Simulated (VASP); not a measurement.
# GdSe (Fm-3m) in VASP: notebook, part 6 of 9

VASP 6.6.1.

## (62) Equation of state, PBE, collinear spin, ferromagnetic start, 23.30 Å³/atom

File INCAR:

```
PREC = Accurate
ENCUT = 450
EDIFF = 1E-6
ISMEAR = 0
SIGMA = 0.05
LREAL = False
LASPH = False
NELM = 100
ALGO = Normal
ISIF = 2
LWAVE = False
LCHARG = False
ISPIN = 2
MAGMOM = 7 0
LORBIT = 11
LMAXMIX = 6
GGA = PE
ADDGRID = False
```

File KPOINTS:

```
Automatic mesh
0
Gamma
  7 7 7
```

File POSCAR:

```
GdSe
1.0
    0.0000000000      2.8563515425      2.8563515425
    2.8563515425      0.0000000000      2.8563515425
    2.8563515425      2.8563515425      0.0000000000
Gd Se
1 1
Direct
    0.0000000000      0.0000000000      0.0000000000
    0.5000000000      0.5000000000      0.5000000000
```

Command:

```
cat potpaw_PBE.64/Gd/POTCAR potpaw_PBE.64/Se/POTCAR > POTCAR
mpirun -np 1 vasp_std > vasp.out
```

Wall time 46 s (1 thread of Intel Xeon Platinum 8488C (Sapphire Rapids), shared host); peak memory 0.19 GiB.

These settings aren't checked as converged: the numbers below hold their error.

What came out:

- Free energy: -18.8483 eV
- Pressure: 5.8 GPa
- Band gap on the k mesh: none (metal or under the smearing width)
- Net moment: 6.76 μB per cell
- Site moments: Gd +6.62; Se -0.03 μB
- Valence electrons inside the program's atomic spheres: Gd 15.30; Se 3.98

Caveat: spin-orbit coupling is left out, which moves the levels of the heavy elements; a cell with one magnetic atom can't hold antiferromagnetic order, which such compounds often take; without U or exact exchange the f levels are misplaced, which can shift volumes.

## (63) Equation of state, PBE, collinear spin, ferromagnetic start, 24.75 Å³/atom

INCAR is that of step 62.

KPOINTS is that of step 62.

File POSCAR:

```
GdSe
1.0
    0.0000000000      2.9140711651      2.9140711651
    2.9140711651      0.0000000000      2.9140711651
    2.9140711651      2.9140711651      0.0000000000
Gd Se
1 1
Direct
    0.0000000000      0.0000000000      0.0000000000
    0.5000000000      0.5000000000      0.5000000000
```

Potentials or basis: VASP PAW PBE potentials, release 64 (Gd, Se).

Command:

```
cat potpaw_PBE.64/Gd/POTCAR potpaw_PBE.64/Se/POTCAR > POTCAR
mpirun -np 1 vasp_std > vasp.out
```

Wall time 73 s (1 thread of Intel Xeon Platinum 8488C (Sapphire Rapids), shared host); peak memory 0.2 GiB.

These settings aren't checked as converged: the numbers below hold their error.

What came out:

| Property | Result |
| --- | --- |
| Free energy | -18.9100 eV |
| Pressure | 0.7 GPa |
| Band gap on the k mesh | none (metal or under the smearing width) |
| Net moment | 6.76 μB per cell |
| Site moments | Gd +6.61; Se -0.03 μB |
| Valence electrons inside the program's atomic spheres | Gd 15.26; Se 3.94 |

Caveat: spin-orbit coupling is left out, which moves the levels of the heavy elements; a cell with one magnetic atom can't hold antiferromagnetic order, which such compounds often take; without U or exact exchange the f levels are misplaced, which can shift volumes.

## (64) Equation of state, PBE, collinear spin, ferromagnetic start, 23.30 Å³/atom

File INCAR:

```
PREC = Normal
ENCUT = 450
EDIFF = 1E-4
ISMEAR = 0
SIGMA = 0.05
LREAL = Auto
LASPH = True
NELM = 100
ALGO = Normal
ISIF = 2
LWAVE = False
LCHARG = False
ISPIN = 2
MAGMOM = 7 0
LORBIT = 11
LMAXMIX = 6
GGA = PE
ADDGRID = False
```

KPOINTS is that of step 63.

File POSCAR:

```
GdSe
1.0
    0.0000000000      2.8563515425      2.8563515425
    2.8563515425      0.0000000000      2.8563515425
    2.8563515425      2.8563515425      0.0000000000
Gd Se
1 1
Direct
    0.0000000000      0.0000000000      0.0000000000
    0.5000000000      0.5000000000      0.5000000000
```

Command:

```
cat potpaw_PBE.64/Gd/POTCAR potpaw_PBE.64/Se/POTCAR > POTCAR
mpirun -np 1 vasp_std > vasp.out
```

Wall time 51 s (1 thread of Intel Xeon Platinum 8488C (Sapphire Rapids), shared host); peak memory 0.17 GiB.

These settings aren't checked as converged: the numbers below hold their error.

Results:

| Item | Value |
| --- | --- |
| Free energy | -18.8487 eV |
| Pressure | 5.8 GPa |
| Band gap on the k mesh | none (metal or under the smearing width) |
| Net moment | 6.76 μB per cell |
| Site moments | Gd +6.62; Se -0.03 μB |
| Valence electrons inside the program's atomic spheres | Gd 15.29; Se 3.98 |

Caveat: spin-orbit coupling is left out, which moves the levels of the heavy elements; a cell with one magnetic atom can't hold antiferromagnetic order, which such compounds often take; without U or exact exchange the f levels are misplaced, which can shift volumes.

## (65) Equation of state, PBE, collinear spin, ferromagnetic start, 24.75 Å³/atom

INCAR is that of step 64.

KPOINTS is that of step 64.

File POSCAR:

```
GdSe
1.0
    0.0000000000      2.9140711651      2.9140711651
    2.9140711651      0.0000000000      2.9140711651
    2.9140711651      2.9140711651      0.0000000000
Gd Se
1 1
Direct
    0.0000000000      0.0000000000      0.0000000000
    0.5000000000      0.5000000000      0.5000000000
```

Command:

```
cat potpaw_PBE.64/Gd/POTCAR potpaw_PBE.64/Se/POTCAR > POTCAR
mpirun -np 1 vasp_std > vasp.out
```

Run time: 46 s. Hardware: 1 thread of Intel Xeon Platinum 8488C (Sapphire Rapids), shared host; peak memory 0.17 GiB.

The run converged, but some of its settings lie outside the range that counts as converged, so its numbers aren't taken as properties of the crystal.

Results:

| Property | Result |
| --- | --- |
| Free energy | -18.9107 eV |
| Pressure | 0.5 GPa |
| Band gap on the k mesh | none (metal or under the smearing width) |
| Net moment | 6.76 μB per cell |
| Site moments | Gd +6.61; Se -0.03 μB |
| Valence electrons inside the program's atomic spheres | Gd 15.26; Se 3.94 |

Caveat: spin-orbit coupling is left out, which moves the levels of the heavy elements; a cell with one magnetic atom can't hold antiferromagnetic order, which such compounds often take; without U or exact exchange the f levels are misplaced, which can shift volumes.

## (66) Equation of state, PBE, collinear spin, ferromagnetic start, 23.30 Å³/atom

Changes to INCAR since step 65:

```diff
@@ -1,7 +1,7 @@
-PREC = Normal
-ENCUT = 450
-EDIFF = 1E-4
+PREC = Accurate
+ENCUT = 250
+EDIFF = 1E-6
 ISMEAR = 0
 SIGMA = 0.05
-LREAL = Auto
+LREAL = False
 LASPH = True
```

File KPOINTS:

```
Automatic mesh
0
Gamma
  10 10 10
```

File POSCAR:

```
GdSe
1.0
    0.0000000000      2.8563515425      2.8563515425
    2.8563515425      0.0000000000      2.8563515425
    2.8563515425      2.8563515425      0.0000000000
Gd Se
1 1
Direct
    0.0000000000      0.0000000000      0.0000000000
    0.5000000000      0.5000000000      0.5000000000
```

Potentials or basis: VASP PAW PBE potentials, release 64 (Gd, Se).

Command:

```
cat potpaw_PBE.64/Gd/POTCAR potpaw_PBE.64/Se/POTCAR > POTCAR
mpirun -np 1 vasp_std > vasp.out
```

Run time: 43 s. Hardware: 1 thread of Intel Xeon Platinum 8488C (Sapphire Rapids), shared host; peak memory 0.17 GiB.

The run converged, but a check on its numbers failed (symmetry, net force, bounds or a known fault of this set-up), so they aren't taken as properties of the crystal.

Caveat: the cutoff lies under the usual one of these potentials, so the numbers hold a large basis-set error; spin-orbit coupling is left out, which moves the levels of the heavy elements; a cell with one magnetic atom can't hold antiferromagnetic order, which such compounds often take; without U or exact exchange the f levels are misplaced, which can shift volumes.

## (67) Equation of state, PBE, collinear spin, ferromagnetic start, 24.75 Å³/atom

INCAR is that of step 66.

KPOINTS is that of step 66.

File POSCAR:

```
GdSe
1.0
    0.0000000000      2.9140711651      2.9140711651
    2.9140711651      0.0000000000      2.9140711651
    2.9140711651      2.9140711651      0.0000000000
Gd Se
1 1
Direct
    0.0000000000      0.0000000000      0.0000000000
    0.5000000000      0.5000000000      0.5000000000
```

Command:

```
cat potpaw_PBE.64/Gd/POTCAR potpaw_PBE.64/Se/POTCAR > POTCAR
mpirun -np 1 vasp_std > vasp.out
```

Run time: 38 s. Hardware: 1 thread of Intel Xeon Platinum 8488C (Sapphire Rapids), shared host; peak memory 0.17 GiB.

The run converged, but a check on its numbers failed (symmetry, net force, bounds or a known fault of this set-up), so they aren't taken as properties of the crystal.

Caveat: the cutoff lies under the usual one of these potentials, so the numbers hold a large basis-set error; spin-orbit coupling is left out, which moves the levels of the heavy elements; a cell with one magnetic atom can't hold antiferromagnetic order, which such compounds often take; without U or exact exchange the f levels are misplaced, which can shift volumes.

## (68) Equation of state, PBE, collinear spin, ferromagnetic start, 23.30 Å³/atom

Changes to INCAR since step 67:

```diff
@@ -1,3 +1,3 @@
 PREC = Accurate
-ENCUT = 250
+ENCUT = 700
 EDIFF = 1E-6
```

File KPOINTS:

```
Automatic mesh
0
Gamma
  6 6 6
```

File POSCAR:

```
GdSe
1.0
    0.0000000000      2.8563515425      2.8563515425
    2.8563515425      0.0000000000      2.8563515425
    2.8563515425      2.8563515425      0.0000000000
Gd Se
1 1
Direct
    0.0000000000      0.0000000000      0.0000000000
    0.5000000000      0.5000000000      0.5000000000
```

Command:

```
cat potpaw_PBE.64/Gd/POTCAR potpaw_PBE.64/Se/POTCAR > POTCAR
mpirun -np 1 vasp_std > vasp.out
```

Wall time 88 s (1 thread of Intel Xeon Platinum 8488C (Sapphire Rapids), shared host); peak memory 0.27 GiB.

These settings aren't checked as converged: the numbers below hold their error.

What came out:

```
Free energy                                           : -18.8665 eV
Pressure                                              : 6.0 GPa
Band gap on the k mesh                                : none (metal or under the smearing width)
Net moment                                            : 6.86 μB per cell
Site moments                                          : Gd +6.66; Se -0.03 μB
Valence electrons inside the program's atomic spheres : Gd 15.29; Se 3.98
```

Caveat: spin-orbit coupling is left out, which moves the levels of the heavy elements; a cell with one magnetic atom can't hold antiferromagnetic order, which such compounds often take; without U or exact exchange the f levels are misplaced, which can shift volumes.

## (69) Equation of state, PBE, collinear spin, ferromagnetic start, 24.75 Å³/atom

INCAR is that of step 68.

KPOINTS is that of step 68.

File POSCAR:

```
GdSe
1.0
    0.0000000000      2.9140711651      2.9140711651
    2.9140711651      0.0000000000      2.9140711651
    2.9140711651      2.9140711651      0.0000000000
Gd Se
1 1
Direct
    0.0000000000      0.0000000000      0.0000000000
    0.5000000000      0.5000000000      0.5000000000
```

Potentials or basis: VASP PAW PBE potentials, release 64 (Gd, Se).

Command:

```
cat potpaw_PBE.64/Gd/POTCAR potpaw_PBE.64/Se/POTCAR > POTCAR
mpirun -np 1 vasp_std > vasp.out
```

Run time: 93 s. Hardware: 1 thread of Intel Xeon Platinum 8488C (Sapphire Rapids), shared host; peak memory 0.27 GiB.

The run converged, but some of its settings lie outside the range that counts as converged, so its numbers aren't taken as properties of the crystal.

Results:

- Free energy: -18.9272 eV
- Pressure: 1.0 GPa
- Band gap on the k mesh: none (metal or under the smearing width)
- Net moment: 6.85 μB per cell
- Site moments: Gd +6.65; Se -0.03 μB
- Valence electrons inside the program's atomic spheres: Gd 15.26; Se 3.94

Caveat: spin-orbit coupling is left out, which moves the levels of the heavy elements; a cell with one magnetic atom can't hold antiferromagnetic order, which such compounds often take; without U or exact exchange the f levels are misplaced, which can shift volumes.

## (70) Equation of state, PBE, collinear spin, ferromagnetic start, 23.30 Å³/atom

Changes to INCAR since step 69:

```diff
@@ -1,3 +1,3 @@
 PREC = Accurate
-ENCUT = 700
+ENCUT = 400
 EDIFF = 1E-6
```

File KPOINTS:

```
Automatic mesh
0
Gamma
  8 8 8
```

File POSCAR:

```
GdSe
1.0
    0.0000000000      2.8563515425      2.8563515425
    2.8563515425      0.0000000000      2.8563515425
    2.8563515425      2.8563515425      0.0000000000
Gd Se
1 1
Direct
    0.0000000000      0.0000000000      0.0000000000
    0.5000000000      0.5000000000      0.5000000000
```

Command:

```
cat potpaw_PBE.64/Gd/POTCAR potpaw_PBE.64/Se/POTCAR > POTCAR
mpirun -np 1 vasp_std > vasp.out
```

It took 77 s on 1 thread of Intel Xeon Platinum 8488C (Sapphire Rapids), shared host; peak memory 0.2 GiB.

The run converged, but some of its settings lie outside the range that counts as converged, so its numbers aren't taken as properties of the crystal.

What came out:

```
Free energy                                           : -18.8378 eV
Pressure                                              : 5.5 GPa
Band gap on the k mesh                                : none (metal or under the smearing width)
Net moment                                            : 6.75 μB per cell
Site moments                                          : Gd +6.62; Se -0.03 μB
Valence electrons inside the program's atomic spheres : Gd 15.29; Se 3.98
```

Caveat: the cutoff is under 1.25 times the usual one of these potentials, so pressure, stress and relaxed cells hold a basis-set (Pulay) error; spin-orbit coupling is left out, which moves the levels of the heavy elements; a cell with one magnetic atom can't hold antiferromagnetic order, which such compounds often take; without U or exact exchange the f levels are misplaced, which can shift volumes.

## (71) Equation of state, PBE, collinear spin, ferromagnetic start, 24.75 Å³/atom

INCAR is that of step 70.

KPOINTS is that of step 70.

File POSCAR:

```
GdSe
1.0
    0.0000000000      2.9140711651      2.9140711651
    2.9140711651      0.0000000000      2.9140711651
    2.9140711651      2.9140711651      0.0000000000
Gd Se
1 1
Direct
    0.0000000000      0.0000000000      0.0000000000
    0.5000000000      0.5000000000      0.5000000000
```

Command:

```
cat potpaw_PBE.64/Gd/POTCAR potpaw_PBE.64/Se/POTCAR > POTCAR
mpirun -np 1 vasp_std > vasp.out
```

Run time: 78 s. Hardware: 1 thread of Intel Xeon Platinum 8488C (Sapphire Rapids), shared host; peak memory 0.2 GiB.

The run converged, but some of its settings lie outside the range that counts as converged, so its numbers aren't taken as properties of the crystal.

Results:

| Quantity | Value |
| --- | --- |
| Free energy | -18.8982 eV |
| Pressure | 0.4 GPa |
| Band gap on the k mesh | none (metal or under the smearing width) |
| Net moment | 6.75 μB per cell |
| Site moments | Gd +6.61; Se -0.03 μB |
| Valence electrons inside the program's atomic spheres | Gd 15.26; Se 3.94 |

Caveat: the cutoff is under 1.25 times the usual one of these potentials, so pressure, stress and relaxed cells hold a basis-set (Pulay) error; spin-orbit coupling is left out, which moves the levels of the heavy elements; a cell with one magnetic atom can't hold antiferromagnetic order, which such compounds often take; without U or exact exchange the f levels are misplaced, which can shift volumes.

## (72) Equation of state, PBE, collinear spin, ferromagnetic start, 23.30 Å³/atom

Changes to INCAR since step 71:

```diff
@@ -1,3 +1,3 @@
 PREC = Accurate
-ENCUT = 400
+ENCUT = 550
 EDIFF = 1E-6
```

File KPOINTS:

```
Automatic mesh
0
Gamma
  7 7 7
```

File POSCAR:

```
GdSe
1.0
    0.0000000000      2.8563515425      2.8563515425
    2.8563515425      0.0000000000      2.8563515425
    2.8563515425      2.8563515425      0.0000000000
Gd Se
1 1
Direct
    0.0000000000      0.0000000000      0.0000000000
    0.5000000000      0.5000000000      0.5000000000
```

Potentials or basis: VASP PAW PBE potentials, release 64 (Gd, Se).

Command:

```
cat potpaw_PBE.64/Gd/POTCAR potpaw_PBE.64/Se/POTCAR > POTCAR
mpirun -np 1 vasp_std > vasp.out
```

Wall time 66 s (1 thread of Intel Xeon Platinum 8488C (Sapphire Rapids), shared host); peak memory 0.23 GiB.

The run converged, but some of its settings lie outside the range that counts as converged, so its numbers aren't taken as properties of the crystal.

Results:

| Quantity | Value |
| --- | --- |
| Free energy | -18.8541 eV |
| Pressure | 6.1 GPa |
| Band gap on the k mesh | none (metal or under the smearing width) |
| Net moment | 6.76 μB per cell |
| Site moments | Gd +6.62; Se -0.03 μB |
| Valence electrons inside the program's atomic spheres | Gd 15.30; Se 3.98 |

Caveat: spin-orbit coupling is left out, which moves the levels of the heavy elements; a cell with one magnetic atom can't hold antiferromagnetic order, which such compounds often take; without U or exact exchange the f levels are misplaced, which can shift volumes.

## (73) Equation of state, PBE, collinear spin, ferromagnetic start, 24.75 Å³/atom

INCAR is that of step 72.

KPOINTS is that of step 72.

File POSCAR:

```
GdSe
1.0
    0.0000000000      2.9140711651      2.9140711651
    2.9140711651      0.0000000000      2.9140711651
    2.9140711651      2.9140711651      0.0000000000
Gd Se
1 1
Direct
    0.0000000000      0.0000000000      0.0000000000
    0.5000000000      0.5000000000      0.5000000000
```

Command:

```
cat potpaw_PBE.64/Gd/POTCAR potpaw_PBE.64/Se/POTCAR > POTCAR
mpirun -np 1 vasp_std > vasp.out
```

Wall time 66 s (1 thread of Intel Xeon Platinum 8488C (Sapphire Rapids), shared host); peak memory 0.23 GiB.

The run converged, but some of its settings lie outside the range that counts as converged, so its numbers aren't taken as properties of the crystal.

What came out:

```
Free energy                                           : -18.9160 eV
Pressure                                              : 1.0 GPa
Band gap on the k mesh                                : none (metal or under the smearing width)
Net moment                                            : 6.76 μB per cell
Site moments                                          : Gd +6.61; Se -0.03 μB
Valence electrons inside the program's atomic spheres : Gd 15.26; Se 3.94
```

Caveat: spin-orbit coupling is left out, which moves the levels of the heavy elements; a cell with one magnetic atom can't hold antiferromagnetic order, which such compounds often take; without U or exact exchange the f levels are misplaced, which can shift volumes.

## (74) Equation of state, PBE, collinear spin, ferromagnetic start, 23.30 Å³/atom

Changes to INCAR since step 73:

```diff
@@ -1,3 +1,3 @@
 PREC = Accurate
-ENCUT = 550
+ENCUT = 450
 EDIFF = 1E-6
```

File KPOINTS:

```
Automatic mesh
0
Gamma
  8 8 8
```

File POSCAR:

```
GdSe
1.0
    0.0000000000      2.8563515425      2.8563515425
    2.8563515425      0.0000000000      2.8563515425
    2.8563515425      2.8563515425      0.0000000000
Gd Se
1 1
Direct
    0.0000000000      0.0000000000      0.0000000000
    0.5000000000      0.5000000000      0.5000000000
```

Command:

```
cat potpaw_PBE.64/Gd/POTCAR potpaw_PBE.64/Se/POTCAR > POTCAR
mpirun -np 1 vasp_std > vasp.out
```

It took 86 s on 1 thread of Intel Xeon Platinum 8488C (Sapphire Rapids), shared host; peak memory 0.21 GiB.

The run converged, but some of its settings lie outside the range that counts as converged, so its numbers aren't taken as properties of the crystal.

Results:

```
Free energy                                           : -18.8510 eV
Pressure                                              : 5.7 GPa
Band gap on the k mesh                                : none (metal or under the smearing width)
Net moment                                            : 6.75 μB per cell
Site moments                                          : Gd +6.62; Se -0.03 μB
Valence electrons inside the program's atomic spheres : Gd 15.29; Se 3.98
```

Caveat: spin-orbit coupling is left out, which moves the levels of the heavy elements; a cell with one magnetic atom can't hold antiferromagnetic order, which such compounds often take; without U or exact exchange the f levels are misplaced, which can shift volumes.

## (75) Equation of state, PBE, collinear spin, ferromagnetic start, 24.75 Å³/atom

INCAR is that of step 74.

KPOINTS is that of step 74.

File POSCAR:

```
GdSe
1.0
    0.0000000000      2.9140711651      2.9140711651
    2.9140711651      0.0000000000      2.9140711651
    2.9140711651      2.9140711651      0.0000000000
Gd Se
1 1
Direct
    0.0000000000      0.0000000000      0.0000000000
    0.5000000000      0.5000000000      0.5000000000
```

Potentials or basis: VASP PAW PBE potentials, release 64 (Gd, Se).

Command:

```
cat potpaw_PBE.64/Gd/POTCAR potpaw_PBE.64/Se/POTCAR > POTCAR
mpirun -np 1 vasp_std > vasp.out
```

Wall time 1.7 min (1 thread of Intel Xeon Platinum 8488C (Sapphire Rapids), shared host); peak memory 0.22 GiB.

The run converged, but some of its settings lie outside the range that counts as converged, so its numbers aren't taken as properties of the crystal.

Results:

```yaml
Free_energy: -18.9114 eV
Pressure: 0.6 GPa
Band_gap_on_the_k_mesh: none (metal or under the smearing width)
Net_moment: 6.75 μB per cell
Site_moments: Gd +6.61; Se -0.03 μB
Valence_electrons_inside_the_program's_atomic_spheres: Gd 15.26; Se 3.94
```

Caveat: spin-orbit coupling is left out, which moves the levels of the heavy elements; a cell with one magnetic atom can't hold antiferromagnetic order, which such compounds often take; without U or exact exchange the f levels are misplaced, which can shift volumes.

(Continued in part 7 of 9.)
